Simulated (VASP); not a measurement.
# MgAl2C2 (P-3m1) in VASP: notebook

Aim: see how the results for MgAl2C2 move with the level of theory and the settings. Levels: PBE, LDA, HSE06. Tasks: G0W0 quasiparticle levels.

Everything below comes from runs of VASP 6.6.1. Logs are shortened: lines on timing, memory, paths and dates and some standing lists are left out, and cuts for length are marked.

## 1. The structure

Symmetry: P-3m1, No. 164, trigonal system. Conventional cell: a = 3.377 Å, b = 3.377 Å, c = 5.817 Å, α = 90.00°, β = 90.00°, γ = 120.00°. Al (site symmetry 3m) has 4 C at 2.06 to 2.08 Å as nearest neighbours. Around Mg (site symmetry -3m) lie 6 C at 2.49 Å. C (site symmetry 3m) has 4 Al at 2.06 to 2.08 Å as nearest neighbours.

## 2. G0W0 quasiparticle levels, PBE

POSCAR reads:

```
MgAl2C2
1.0
    3.3770000000      0.0000000000      0.0000000000
   -1.6885000000      2.9245677886      0.0000000000
    0.0000000000      0.0000000000      5.8170000000
Al Mg C
2 1 2
Direct
    0.6666666667      0.3333333333      0.6227000000
    0.3333333333      0.6666666667      0.3773000000
    0.0000000000      0.0000000000      0.0000000000
    0.6666666667      0.3333333333      0.2654000000
    0.3333333333      0.6666666667      0.7346000000
```

INCAR.step1 reads:

```
ALGO = Normal ; EDIFF = 1E-8
ENCUT = 450 ; GGA = PE
ISMEAR = 0 ; LASPH = T
LCHARG = F ; LREAL = F
LWAVE = T ; NELM = 80
PREC = Accurate ; SIGMA = 0.01
```

INCAR.step2 reads:

```
ALGO = Exact ; EDIFF = 1E-8
ENCUT = 450 ; GGA = PE
ISMEAR = 0 ; ISTART = 1
LASPH = T ; LCHARG = F
LOPTICS = T ; LREAL = F
LWAVE = T ; NBANDS = 40
NELM = 1 ; PREC = Accurate
SIGMA = 0.01
```

INCAR.step3 reads:

```
ALGO = EVGW0 ; EDIFF = 1E-8
ENCUT = 450 ; ENCUTGW = 140
GGA = PE ; ISMEAR = 0
ISTART = 1 ; LASPH = T
LCHARG = F ; LREAL = F
LWAVE = F ; NBANDS = 40
NBANDSGW = 16 ; NELMGW = 1
NOMEGA = 50 ; PREC = Accurate
PRECFOCK = Fast ; SIGMA = 0.01
```

KPOINTS reads:

```
k-points
0
Gamma
  4 4 2
```

Potentials or basis: VASP PAW PBE potentials, release 64 (Al_GW, Mg_GW, C_GW).

Launch:

```
$ cat potpaw_PBE.64/Al_GW/POTCAR potpaw_PBE.64/Mg_GW/POTCAR potpaw_PBE.64/C_GW/POTCAR > POTCAR
$ cp INCAR.step1 INCAR
$ mpirun -np 1 vasp_std > vasp.out
$ cp INCAR.step2 INCAR
$ mpirun -np 1 vasp_std > vasp.out
$ cp INCAR.step3 INCAR
$ mpirun -np 1 vasp_std > vasp.out
```

OUTCAR:

```text
EDIFF = 1E-8
   ENCUT = 450
   ENCUTGW = 140
   GGA = PE
   ISMEAR = 0
   ISTART = 1
   LASPH = T
   LREAL = F
   NELMGW = 1
   PREC = Accurate
   PRECFOCK = Fast

 ion  position               nearest neighbor table
   1  0.667  0.333  0.623-   5 2.06   5 2.06   5 2.06   4 2.08   2 2.42   2 2.42   2 2.42
   2  0.333  0.667  0.377-   4 2.06   4 2.06   4 2.06   5 2.08   1 2.42   1 2.42   1 2.42
   3  0.000  0.000  0.000-
   4  0.667  0.333  0.265-   2 2.06   2 2.06   2 2.06   1 2.08
   5  0.333  0.667  0.735-   1 2.06   1 2.06   1 2.06   2 2.08

  LATTYP: Found a hexagonal cell.
 ALAT       =     3.3770000000
 C/A-ratio  =     1.7225347942

  Lattice vectors:

 A1 = (   3.3770000000,   0.0000000000,   0.0000000000)
 A2 = (  -1.6885000000,   2.9245677886,   0.0000000000)
 A3 = (   0.0000000000,   0.0000000000,   5.8170000000)

Analysis of symmetry for initial positions (statically):
=====================================================================
 Subroutine PRICEL returns:
 Original cell was already a primitive cell.

 Routine SETGRP: Setting up the symmetry group for a
 hexagonal supercell.

 Subroutine GETGRP returns: Found 12 space group operations
 (whereof 12 operations were pure point group operations)
 out of a pool of 24 trial point group operations.

The static configuration has the point symmetry D_3d.

Analysis of symmetry for dynamics (positions and initial velocities):
=====================================================================
 Subroutine PRICEL returns:
 Original cell was already a primitive cell.

 Routine SETGRP: Setting up the symmetry group for a
 hexagonal supercell.

 Subroutine GETGRP returns: Found 12 space group operations
 (whereof 12 operations were pure point group operations)
 out of a pool of 24 trial point group operations.

The dynamic configuration has the point symmetry D_3d.

 Subroutine INISYM returns: Found 12 space group operations
 (whereof 12 operations are pure point group operations),
 and found     1 'primitive' translations

----------------------------------------------------------------------------------------

                                     Primitive cell

  volume of cell :      57.4502

[... 57 lines left out ...]
  0.500000  0.000000  0.500000      3.000000
  0.250000  0.250000  0.500000      6.000000
   k-points           NKPTS =      8   k-points in BZ     NKDIM =     32   number of bands    NBANDS=     40
   number of dos      NEDOS =    301   number of ions     NIONS =      5
   total plane-waves  NPLWV =  23040
   dimension x,y,z NGX =    24 NGY =   24 NGZ =   40
   dimension x,y,z NGXF=    48 NGYF=   48 NGZF=   80
   ions per type =               2   1   2
   NGX,Y,Z   is equivalent  to a cutoff of  11.81, 11.81, 11.43 a.u.
   NGXF,Y,Z  is equivalent  to a cutoff of  23.63, 23.63, 22.86 a.u.
 SYSTEM =  unknown system
   PREC   = accura    normal or accurate (medium, high low for compatibility)
   ISTART =      1    job   : 0-new  1-cont  2-samecut
   ICHARG =      0    charge: 1-file 2-atom 10-const
   ISPIN  =      1    spin polarized calculation?
   LNONCOLLINEAR =      F non collinear calculations
   LSORBIT =      F    spin-orbit coupling
   LASPH  =      T    aspherical Exc in radial PAW
   ENCUT  =  450.0 eV  33.07 Ry    5.75 a.u.   5.84  5.84 10.06*2*pi/ulx,y,z
   NELM   =     60;   NELMIN=  2; NELMDL=  0     # of ELM steps
   EDIFF  = 0.1E-07   stopping-criterion for ELM
   LREAL  =      F    real-space projection
   EDIFFG = 0.1E-06   stopping-criterion for IOM
   NSW    =      0    number of steps for IOM
   IBRION =     -1    ionic relax: 0-MD 1-quasi-New 2-CG
   NFREE  =      0    steps in history (QN), initial steepest desc. (CG)
   ISIF   =      0    stress and relaxation
   ISYM   =      3    0-nonsym 1-usesym 2-fastsym
   POTIM  = 0.5000    time-step for ionic-motion
   TEBEG  =    0.0;   TEEND  =   0.0 temperature during run
   PSTRESS=    0.0 pullay stress
   NELECT =      16.0000    total number of electrons
   NUPDOWN=      -1.0000    fix difference up-down
   EMIN   =  10.00;   EMAX   =-10.00  energy-range for DOS
   EFERMI =   0.00;   METHOD = LEGACY
   ISMEAR =     0;   SIGMA  =   0.01  broadening in eV -4-tet -1-fermi 0-gaus
   EFERMI_NEDOS =   21; number of points for ismear=-14 and -15
   IALGO  =     38    algorithm
   IMIX   =      4    mixing-type and parameters
     AMIX     =   0.40;   BMIX     =  1.00
     AMIX_MAG =   1.60;   BMIX_MAG =  1.00
  volume/ion in A,a.u.               =      11.49        77.54
  Fermi-wavevector in a.u.,A,eV,Ry     =   1.069098  2.020302 15.551061  1.142971
  Thomas-Fermi vector in A             =   2.204767
   LORBIT       =      0    0 simple, 1 ext, 2 COOP (PROOUT), +10 PAW based schemes
   GGA     = PE    functional components
   LHFCALC =     T    Hartree Fock is set to
   PRECFOCK=fast      Normal, Fast or Accurate (Low or Medium for compatibility)
   ENCUT4O =  -1.0   cutoff for four orbital integrals eV
   NKREDX  =     1    reduce k-point grid by
   NKREDY  =     1    reduce k-point grid by
   NKREDZ  =     1    reduce k-point grid by
   AEXX    =    1.0000 exact exchange contribution
   HFSCREEN=    0.0000 screening length (either q_TF or 0.3 A-1)
   HFSCREENC=   0.0000 screening length for correlation (either q_TF or 0.3 A-1)
   ENCUTFOCK=  -1.0 apply spherical cutoff to Coloumb kernel
   IVDW    =     0    specifies the selected vdW correction
   LEPSILON=     F    determine dielectric tensor
   LRPA    =     F    only Hartree local field effects (RPA)
   LRPAFORCE           =     F    calculate RPA forces
   ENCUTGW             = 140.0    cutoff for response function in eV
   ENCUTGWSOFT         = 112.0    soft cutoff for Coulomb kernel in GW response function in eV
   ENCUTLF             =  -1.0    cutoff for local field effects
   NELMGW              =     1    number of iterations in solving QP/BSE equation
   NELMHF              =     1    number of iterations in the inner HF iteration
   NKREDLFX            =     1    NKREDLFY  =   1   NKREDLFZ  =   1
 non-spin polarized calculation
 Gauss-broadening in eV      SIGMA  =   0.01
  energy-cutoff  :      450.00
  volume of cell :       57.45
 maximum number of plane-waves:      1275
 NGX is ok and might be reduce to    24
  NGX = 14; NGY = 14; NGZ = 24
   NGX = 11   NGY = 11   NGZ = 21
 maximum number of plane-waves:       220
 NGX is ok and might be reduce to    14

 QP shifts <psi_nk| G(iteration)W_0 |psi_nk>: iteration 1
 for sc-GW calculations column KS-energies equals QP-energies in previous step
 and V_xc(KS)=  KS-energies - (<T + V_ion + V_H > + <T+V_H+V_ion>^1  + <V_x>^1)

 k-point   1 :       0.0000    0.0000    0.0000
  band No.  KS-energies  QP-energies   sigma(KS)   V_xc(KS)     V^pw_x(r,r')   Z            occupation Imag(sigma)

      1      -7.4830      -7.8541     -12.7335     -12.2031     -20.4116       0.6995       2.0000       1.4493
      2      -4.7367      -4.9802     -13.5820     -13.2390     -20.7489       0.7099       2.0000       1.0823
      3      -0.5376      -0.8404     -11.1670     -10.7441     -15.7112       0.7161       2.0000       0.3834
      4       4.9517       5.0257     -13.3884     -13.4857     -16.4158       0.7592       2.0000       0.0978
      5       4.9517       5.0257     -13.3884     -13.4857     -16.4158       0.7592       2.0000       0.0978
      6       5.4160       5.5719     -13.1747     -13.3789     -15.7174       0.7639       2.0000       0.0831
[... 135 lines left out ...]
      2      -3.9997      -4.1962     -13.9240     -13.6474     -20.9272       0.7103       2.0000       0.9575
      3       0.2251      -0.0426     -11.7665     -11.3967     -15.9935       0.7238       2.0000       0.2902
      4       0.7542       0.5197     -12.1150     -11.7916     -16.2663       0.7251       2.0000       0.2575
      5       1.8927       1.7041     -12.0741     -11.8184     -15.6938       0.7374       2.0000       0.1821
      6       3.0274       2.8922     -12.1462     -11.9652     -15.3983       0.7464       2.0000       0.1343
[... 8 lines left out ...]
     15      14.6037      15.8899      -9.8358     -11.5331      -5.2239       0.7578       0.0000      -0.1918
     16      14.8929      15.9768      -8.8563     -10.2734      -4.2019       0.7648       0.0000      -0.2206
```

It took 45 s on 1 thread of Intel Xeon 6975P-C (Granite Rapids), shared host; peak memory 0.5 GiB.

What came out:

```
Band gap on the k mesh, mean-field level : 1.67 eV, indirect (least direct gap 2.63 eV)
Quasiparticle gap                        : 2.21 eV
Least direct quasiparticle gap           : 3.28 eV
```

Caveat: the k mesh is coarse (spacing up to 0.54 Å⁻¹), so the values aren't converged; bands, screening cutoff and mesh are small and nothing is extrapolated, so the quasiparticle values aren't converged.

## 3. G0W0 quasiparticle levels, LDA

POSCAR is that of step 2.

INCAR.step1, as its differences from that of step 2:

```diff
@@ -1,3 +1,3 @@
 ALGO = Normal ; EDIFF = 1E-8
-ENCUT = 450 ; GGA = PE
+ENCUT = 450 ; GGA = CA
 ISMEAR = 0 ; LASPH = T
```

INCAR.step2 reads:

```
ALGO = Exact ; EDIFF = 1E-8
ENCUT = 450 ; GGA = CA
ISMEAR = 0 ; ISTART = 1
LASPH = T ; LCHARG = F
LOPTICS = T ; LREAL = F
LWAVE = T ; NBANDS = 119
NELM = 1 ; PREC = Accurate
SIGMA = 0.01
```

INCAR.step3 reads:

```
ALGO = EVGW0 ; EDIFF = 1E-8
ENCUT = 450 ; ENCUTGW = 90
GGA = CA ; ISMEAR = 0
ISTART = 1 ; LASPH = T
LCHARG = F ; LREAL = F
LWAVE = F ; NBANDS = 119
NBANDSGW = 16 ; NELMGW = 1
NOMEGA = 50 ; PREC = Accurate
PRECFOCK = Fast ; SIGMA = 0.01
```

KPOINTS is that of step 2.

Potentials or basis: VASP PAW LDA potentials, release 64 (Al_GW, Mg_GW, C_GW).

Launch:

```
$ cat potpaw_LDA.64/Al_GW/POTCAR potpaw_LDA.64/Mg_GW/POTCAR potpaw_LDA.64/C_GW/POTCAR > POTCAR
$ cp INCAR.step1 INCAR
$ mpirun -np 1 vasp_std > vasp.out
$ cp INCAR.step2 INCAR
$ mpirun -np 1 vasp_std > vasp.out
$ cp INCAR.step3 INCAR
$ mpirun -np 1 vasp_std > vasp.out
```

OUTCAR:

```text
EDIFF = 1E-8
   ENCUT = 450
   ENCUTGW = 90
   GGA = CA
   ISMEAR = 0
   ISTART = 1
   LASPH = T
   LREAL = F
   NELMGW = 1
   PREC = Accurate
   PRECFOCK = Fast

 ion  position               nearest neighbor table
   1  0.667  0.333  0.623-   5 2.06   5 2.06   5 2.06   4 2.08   2 2.42   2 2.42   2 2.42
   2  0.333  0.667  0.377-   4 2.06   4 2.06   4 2.06   5 2.08   1 2.42   1 2.42   1 2.42
   3  0.000  0.000  0.000-
   4  0.667  0.333  0.265-   2 2.06   2 2.06   2 2.06   1 2.08
   5  0.333  0.667  0.735-   1 2.06   1 2.06   1 2.06   2 2.08

  LATTYP: Found a hexagonal cell.
 ALAT       =     3.3770000000
 C/A-ratio  =     1.7225347942

  Lattice vectors:

 A1 = (   3.3770000000,   0.0000000000,   0.0000000000)
 A2 = (  -1.6885000000,   2.9245677886,   0.0000000000)
 A3 = (   0.0000000000,   0.0000000000,   5.8170000000)

Analysis of symmetry for initial positions (statically):
=====================================================================
 Subroutine PRICEL returns:
 Original cell was already a primitive cell.

 Routine SETGRP: Setting up the symmetry group for a
 hexagonal supercell.

 Subroutine GETGRP returns: Found 12 space group operations
 (whereof 12 operations were pure point group operations)
 out of a pool of 24 trial point group operations.

The static configuration has the point symmetry D_3d.

Analysis of symmetry for dynamics (positions and initial velocities):
=====================================================================
 Subroutine PRICEL returns:
 Original cell was already a primitive cell.

 Routine SETGRP: Setting up the symmetry group for a
 hexagonal supercell.

 Subroutine GETGRP returns: Found 12 space group operations
 (whereof 12 operations were pure point group operations)
 out of a pool of 24 trial point group operations.

[... 89 lines left out ...]
   EDIFF  = 0.1E-07   stopping-criterion for ELM
   LREAL  =      F    real-space projection
   EDIFFG = 0.1E-06   stopping-criterion for IOM
   NSW    =      0    number of steps for IOM
   IBRION =     -1    ionic relax: 0-MD 1-quasi-New 2-CG
   NFREE  =      0    steps in history (QN), initial steepest desc. (CG)
   ISIF   =      0    stress and relaxation
   ISYM   =      3    0-nonsym 1-usesym 2-fastsym
   POTIM  = 0.5000    time-step for ionic-motion
   TEBEG  =    0.0;   TEEND  =   0.0 temperature during run
   PSTRESS=    0.0 pullay stress
   NELECT =      16.0000    total number of electrons
   NUPDOWN=      -1.0000    fix difference up-down
   EMIN   =  10.00;   EMAX   =-10.00  energy-range for DOS
   EFERMI =   0.00;   METHOD = LEGACY
   ISMEAR =     0;   SIGMA  =   0.01  broadening in eV -4-tet -1-fermi 0-gaus
   EFERMI_NEDOS =   21; number of points for ismear=-14 and -15
   IALGO  =     38    algorithm
   IMIX   =      4    mixing-type and parameters
     AMIX     =   0.40;   BMIX     =  1.00
     AMIX_MAG =   1.60;   BMIX_MAG =  1.00
  volume/ion in A,a.u.               =      11.49        77.54
  Fermi-wavevector in a.u.,A,eV,Ry     =   1.069098  2.020302 15.551061  1.142971
  Thomas-Fermi vector in A             =   2.204767
   LORBIT       =      0    0 simple, 1 ext, 2 COOP (PROOUT), +10 PAW based schemes
   GGA     = CA    functional components
   LHFCALC =     T    Hartree Fock is set to
   PRECFOCK=fast      Normal, Fast or Accurate (Low or Medium for compatibility)
   ENCUT4O =  -1.0   cutoff for four orbital integrals eV
   NKREDX  =     1    reduce k-point grid by
   NKREDY  =     1    reduce k-point grid by
   NKREDZ  =     1    reduce k-point grid by
   AEXX    =    1.0000 exact exchange contribution
   HFSCREEN=    0.0000 screening length (either q_TF or 0.3 A-1)
   HFSCREENC=   0.0000 screening length for correlation (either q_TF or 0.3 A-1)
   ENCUTFOCK=  -1.0 apply spherical cutoff to Coloumb kernel
   IVDW    =     0    specifies the selected vdW correction
   LEPSILON=     F    determine dielectric tensor
   LRPA    =     F    only Hartree local field effects (RPA)
   LRPAFORCE           =     F    calculate RPA forces
   ENCUTGW             =  90.0    cutoff for response function in eV
   ENCUTGWSOFT         =  72.0    soft cutoff for Coulomb kernel in GW response function in eV
   ENCUTLF             =  -1.0    cutoff for local field effects
   NELMGW              =     1    number of iterations in solving QP/BSE equation
   NELMHF              =     1    number of iterations in the inner HF iteration
   NKREDLFX            =     1    NKREDLFY  =   1   NKREDLFZ  =   1
 non-spin polarized calculation
 Gauss-broadening in eV      SIGMA  =   0.01
  energy-cutoff  :      450.00
  volume of cell :       57.45
 maximum number of plane-waves:      1275
 NGX is ok and might be reduce to    24
  NGX = 14; NGY = 14; NGZ = 24
   NGX = 11   NGY = 11   NGZ = 21
 maximum number of plane-waves:       123
 NGX is ok and might be reduce to    14

 QP shifts <psi_nk| G(iteration)W_0 |psi_nk>: iteration 1
 for sc-GW calculations column KS-energies equals QP-energies in previous step
 and V_xc(KS)=  KS-energies - (<T + V_ion + V_H > + <T+V_H+V_ion>^1  + <V_x>^1)

 k-point   1 :       0.0000    0.0000    0.0000
  band No.  KS-energies  QP-energies   sigma(KS)   V_xc(KS)     V^pw_x(r,r')   Z            occupation Imag(sigma)

      1      -7.4738      -8.0347     -13.0484     -12.2486     -20.3124       0.7013       2.0000       1.3022
      2      -4.6735      -5.1871     -13.9281     -13.2035     -20.6263       0.7088       2.0000       0.9421
      3      -0.6276      -1.0560     -11.5367     -10.9366     -15.6716       0.7139       2.0000       0.3533
      4       4.8675       4.6765     -13.9117     -13.6592     -16.3777       0.7564       2.0000       0.0827
      5       4.8675       4.6765     -13.9117     -13.6592     -16.3777       0.7564       2.0000       0.0827
      6       5.3206       5.2159     -13.7011     -13.5636     -15.6795       0.7610       2.0000       0.0684
[... 135 lines left out ...]
      2      -3.9191      -4.4110     -14.2859     -13.5928     -20.8018       0.7096       2.0000       0.8250
      3       0.1230      -0.2801     -12.1721     -11.6144     -15.9770       0.7228       2.0000       0.2684
      4       0.6972       0.2721     -12.5461     -11.9595     -16.2426       0.7247       2.0000       0.2317
      5       1.8080       1.4357     -12.5183     -12.0123     -15.6749       0.7359       2.0000       0.1640
      6       2.9291       2.6049     -12.5900     -12.1548     -15.3549       0.7449       2.0000       0.1174
[... 8 lines left out ...]
     15      14.3997      15.3908     -10.6081     -11.9262      -5.2796       0.7519       0.0000      -0.1888
     16      14.7164      15.4894      -9.5507     -10.5682      -4.1853       0.7598       0.0000      -0.2172
```

It took 63 s on 1 thread of Intel Xeon 6975P-C (Granite Rapids), shared host; peak memory 0.52 GiB.

What came out:

* Band gap on the k mesh, mean-field level: 1.66 eV, indirect (least direct gap 2.59 eV)
* Quasiparticle gap: 2.28 eV
* Least direct quasiparticle gap: 3.30 eV

Caveat: the k mesh is coarse (spacing up to 0.54 Å⁻¹), so the values aren't converged; bands, screening cutoff and mesh are small and nothing is extrapolated, so the quasiparticle values aren't converged. A k mesh can miss the band edges.

(Part 1 of 2 ends here.)
